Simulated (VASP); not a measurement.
# ScGa3 with LDA: from relaxation to properties, part 3 of 5

How well does LDA reproduce what experiment finds for ScGa3? The cell is relaxed first, and properties follow on it. The start is a cell from a database of measured crystal structures.

VASP 6.6.1; LDA; plane waves and PAW (Sc_sv, Ga_d).

So far. Step 5 (Single point with fields (LDA)): In this run the pressure is -0.05 GPa, small enough to go on; single stress components reach 0.05 GPa. Step 6 (Band structure (LDA)): There is no gap at this level. The relaxed cell has a = 3.992 Å (conventional setting).

**7. Total and projected DOS (LDA)**

A density of states needs more k-points than a total energy, and tetrahedra (ISMEAR = -5) or a smearing that fits the mesh; LORBIT projects the states on the PAW spheres. The mesh is finer than in the run before.

File INCAR:

```
SYSTEM = ScGa3
PREC = Accurate
ENCUT = 400
EDIFF = 1E-06
NELM = 100
ISMEAR = -5
SIGMA = 0.2
LREAL = .FALSE.
ALGO = Normal
GGA = CA
NBANDS = 39
LASPH = .TRUE.
LORBIT = 11
LWAVE = .FALSE.
LCHARG = .FALSE.
KPAR = 4
NEDOS = 2001
```

File POSCAR:

```
ScGa3
1.0
    3.9918721828      0.0000000000      0.0000000000
    0.0000000000      3.9918721828      0.0000000000
    0.0000000000      0.0000000000      3.9918721828
Sc Ga
1 3
Direct
    0.0000000000      0.0000000000      0.0000000000
    0.0000000000      0.5000000000      0.5000000000
    0.5000000000      0.0000000000      0.5000000000
    0.5000000000      0.5000000000      0.0000000000
```

File KPOINTS:

```
Automatic mesh
0
Gamma
10 10 10
0 0 0
```

The projector-augmented-wave data sets are Sc_sv and Ga_d (LDA family, release 64).

On the command line:

```console
mpirun -np 4 vasp_std
```

Log:

```text
[... set-up lines as in an earlier step ...]
 entering main loop
       N       E                     dE             d eps       ncg     rms          rms(c)
DAV:   1     0.386509099969E+03    0.38651E+03   -0.18151E+04  4666   0.196E+03
DAV:   2     0.273579845990E+02   -0.35915E+03   -0.34341E+03  4368   0.502E+02
DAV:   3    -0.194439020200E+02   -0.46802E+02   -0.45971E+02  5046   0.147E+02
DAV:   4    -0.208428812967E+02   -0.13990E+01   -0.13932E+01  5742   0.297E+01
DAV:   5    -0.208821288266E+02   -0.39248E-01   -0.39171E-01  5367   0.485E+00    0.931E+00
DAV:   6    -0.199366362281E+02    0.94549E+00   -0.14907E+00  5941   0.126E+01    0.315E+00
DAV:   7    -0.198572673831E+02    0.79369E-01   -0.12620E-01  5276   0.305E+00    0.175E+00
DAV:   8    -0.198330783911E+02    0.24189E-01   -0.42572E-02  6131   0.127E+00    0.218E-01
DAV:   9    -0.198324490971E+02    0.62929E-03   -0.63077E-03  5734   0.805E-01    0.807E-02
DAV:  10    -0.198322434850E+02    0.20561E-03   -0.65479E-04  6263   0.248E-01    0.555E-02
DAV:  11    -0.198322828528E+02   -0.39368E-04   -0.30059E-04  5849   0.176E-01    0.210E-02
DAV:  12    -0.198322485634E+02    0.34289E-04   -0.25064E-05  5893   0.437E-02    0.291E-03
DAV:  13    -0.198322556822E+02   -0.71188E-05   -0.86590E-07  3138   0.863E-03    0.209E-03
DAV:  14    -0.198322507803E+02    0.49020E-05   -0.56877E-07  3160   0.853E-03    0.175E-03
DAV:  15    -0.198322513914E+02   -0.61113E-06   -0.10321E-07  2793   0.342E-03
   1 F= -.19832251E+02 E0= -.19832251E+02  d E =0.000000E+00
 -----------------------------------------------------------------------------
|                                                                             |
|           W    W    AA    RRRRR   N    N  II  N    N   GGGG   !!!           |
|           W    W   A  A   R    R  NN   N  II  NN   N  G    G  !!!           |
|           W    W  A    A  R    R  N N  N  II  N N  N  G       !!!           |
|           W WW W  AAAAAA  RRRRR   N  N N  II  N  N N  G  GGG   !            |
|           WW  WW  A    A  R   R   N   NN  II  N   NN  G    G                |
|           W    W  A    A  R    R  N    N  II  N    N   GGGG   !!!           |
|                                                                             |
|     Tetrahedron method does not include variations of the Fermi             |
|     occupations, so forces and stress will be inaccurate. We suggest        |
|     using a different smearing scheme ISMEAR = 1 or 2 for metals in         |
|     relaxations.                                                            |
|                                                                             |
 -----------------------------------------------------------------------------
```

Elapsed: 26 s, on 4 MPI ranks of Intel Xeon Platinum 8488C (Sapphire Rapids), shared host; peak memory 0.79 GiB; 100 s of CPU time.

From OUTCAR (step 7):

```text
   k-points           NKPTS =     56   k-points in BZ     NKDIM =     56   number of bands    NBANDS=     39

   NELECT =      50.0000    total number of electrons

 E-fermi :   6.9362

 k-point     1 :       0.0000    0.0000    0.0000
  band No.  band energies     occupation
    ...
     21       3.7058      2.00000
     22       3.7058      2.00000
     23       4.8517      2.00000
     24       4.8517      2.00000
     25       4.8517      2.00000
     26       8.7685      0.00000
     27       8.7685      0.00000
     28       8.7685      0.00000
     29      10.2156      0.00000
     30      10.8335      0.00000
    ...

  Total        0.0979432      0.0979432      0.0979432      0.0000000      0.0000000      0.0000000
  in kB        2.4669206      2.4669206      2.4669206      0.0000000      0.0000000      0.0000000
  external PRESSURE =       2.4669206 kB  Pullay stress =       0.0000000 kB

  FREE ENERGIE OF THE ION-ELECTRON SYSTEM (eV)
  ---------------------------------------------------
  free  energy   TOTEN  =       -19.8322513914 eV

  energy  without entropy=      -19.8322513914  energy(sigma->0) =      -19.83225139

[... 7 parts as in an earlier step ...]

[... 10 further parts left out ...]
```

With tetrahedra the forces and stress of a metal are not exact derivatives of the energy.

This step gave:

```yaml
scf_cycles: 15
irreducible_k_points: 56
free_energy_toten: -19.83 eV
fermi_energy: 6.936 eV
pressure: 0.2467 GPa
dos_at_the_fermi_level_one_point_of_the_energy_grid: 1.870 states/eV/cell
```

The density of states has structure finer than the step of the table below, so its rows give means over 0.5 eV, whole bins alone (the curve runs from -12.0 to 4.58 eV). Peaks (eV: height): total -1.50: 2.61, 2.34: 5.59, 3.53: 3.49, 4.37: 3.97; Sc d -1.50: 0.670, 2.41: 3.54, 3.18: 1.70, 4.02: 1.47; Ga p -1.99: 0.841, -1.50: 0.714, 0.88: 0.584, 4.37: 0.851; Ga s -9.40: 0.396, -6.18: 0.633, -5.76: 0.627, 3.60: 0.414; Ga d 1.08: 0.122, 2.34: 0.195, 3.25: 0.210, 4.37: 0.268.

States under -12.0 eV and over 4.6 eV are left out. The density of states by energy, zero at the Fermi level; means over each step; values in states/eV/cell:

```tsv
energy (eV)	total	Sc d	Ga p	Ga s	Ga d	Sc p	Sc s
-11.5	0.0400	0	2.5e-4	0.0198	1.2e-4	9.3e-5	0.00197
-11.0	0.263	4.8e-5	0.00410	0.128	9.5e-4	0.00175	0.0117
-10.5	0.414	5.3e-4	0.0121	0.198	0.00208	0.00505	0.0155
-10.0	0.558	0.00168	0.0237	0.263	0.00386	0.00974	0.0159
-9.5	0.789	0.00452	0.0434	0.369	0.00689	0.0178	0.0136
-9.0	0.726	0.00864	0.0507	0.332	0.00723	0.0162	0.00799
-8.5	0.596	0.0123	0.0521	0.262	0.00624	0.0111	0.00471
-8.0	0.612	0.0142	0.0631	0.251	0.00659	0.00801	0.0149
-7.5	0.682	0.0134	0.0734	0.272	0.00956	0.0115	0.0225
-7.0	0.985	0.0178	0.100	0.409	0.0192	0.0255	0.0242
-6.5	1.28	0.0312	0.120	0.556	0.0319	0.0373	0.0183
-6.0	1.29	0.0573	0.120	0.568	0.0381	0.0282	0.0115
-5.5	1.14	0.0644	0.129	0.473	0.0314	0.0191	0.0109
-5.0	0.811	0.0540	0.109	0.317	0.0210	0.0127	0.00700
-4.5	0.726	0.0546	0.113	0.258	0.0183	0.0110	0.00781
-4.0	0.930	0.0706	0.213	0.207	0.0213	0.0163	0.0249
-3.5	1.24	0.102	0.338	0.180	0.0291	0.0253	0.0406
-3.0	1.41	0.127	0.439	0.122	0.0329	0.0433	0.0319
-2.5	1.72	0.205	0.568	0.0850	0.0435	0.0560	0.0231
-2.0	2.30	0.386	0.756	0.0750	0.0647	0.0580	0.0170
-1.5	2.18	0.532	0.611	0.0773	0.0804	0.0339	0.0123
-1.0	1.29	0.348	0.346	0.0552	0.0504	0.0170	0.00954
-0.5	1.20	0.362	0.298	0.0727	0.0498	0.0118	0.0124
0.0	1.61	0.404	0.364	0.221	0.0724	0.0153	0.0295
0.5	1.10	0.292	0.258	0.144	0.0514	0.0118	0.0116
1.0	2.37	0.703	0.517	0.292	0.112	0.0320	0.0218
1.5	1.55	0.641	0.280	0.0843	0.0773	0.0261	0.0260
2.0	3.22	1.74	0.393	0.172	0.129	0.0319	0.0685
2.5	4.59	2.94	0.376	0.209	0.153	0.0417	0.0656
3.0	2.56	1.35	0.253	0.274	0.117	0.0402	0.0612
3.5	3.24	1.44	0.435	0.360	0.175	0.0723	0.0917
4.0	2.63	1.19	0.378	0.311	0.127	0.0769	0.0280
```

The finer mesh and the other smearing move the Fermi level by +0.02 eV from the 7×7×7 run, a small shift, which tests the Fermi level alone. Of the states within 0.3 eV of the Fermi level, the largest shares in the PAW spheres are Sc d 25 %, Ga p 23 % and Ga s 14 %. The rest lies in smaller channels or between the spheres.

(Part 3 of 5 ends here.)

[Lines on the potential files, build, host, timing and source positions are cut from VASP's logs without a mark.]

[Logs are printed without paths, hosts, clocks, repeated set-up lines and the standing remarks that a program may print on its own settings, such as how far it seeks lower states.]

[Hosts, paths, dates, database ids (printed as entryN), source tags and the programs' standing remarks are cut or masked in the printed files.]

[A measured line is paired with the nearest computed mode of its activity, which favours agreement.]

[In band tables of VASP the shares of atoms and orbitals are scaled to a sum of 1 inside the atoms' spheres.]
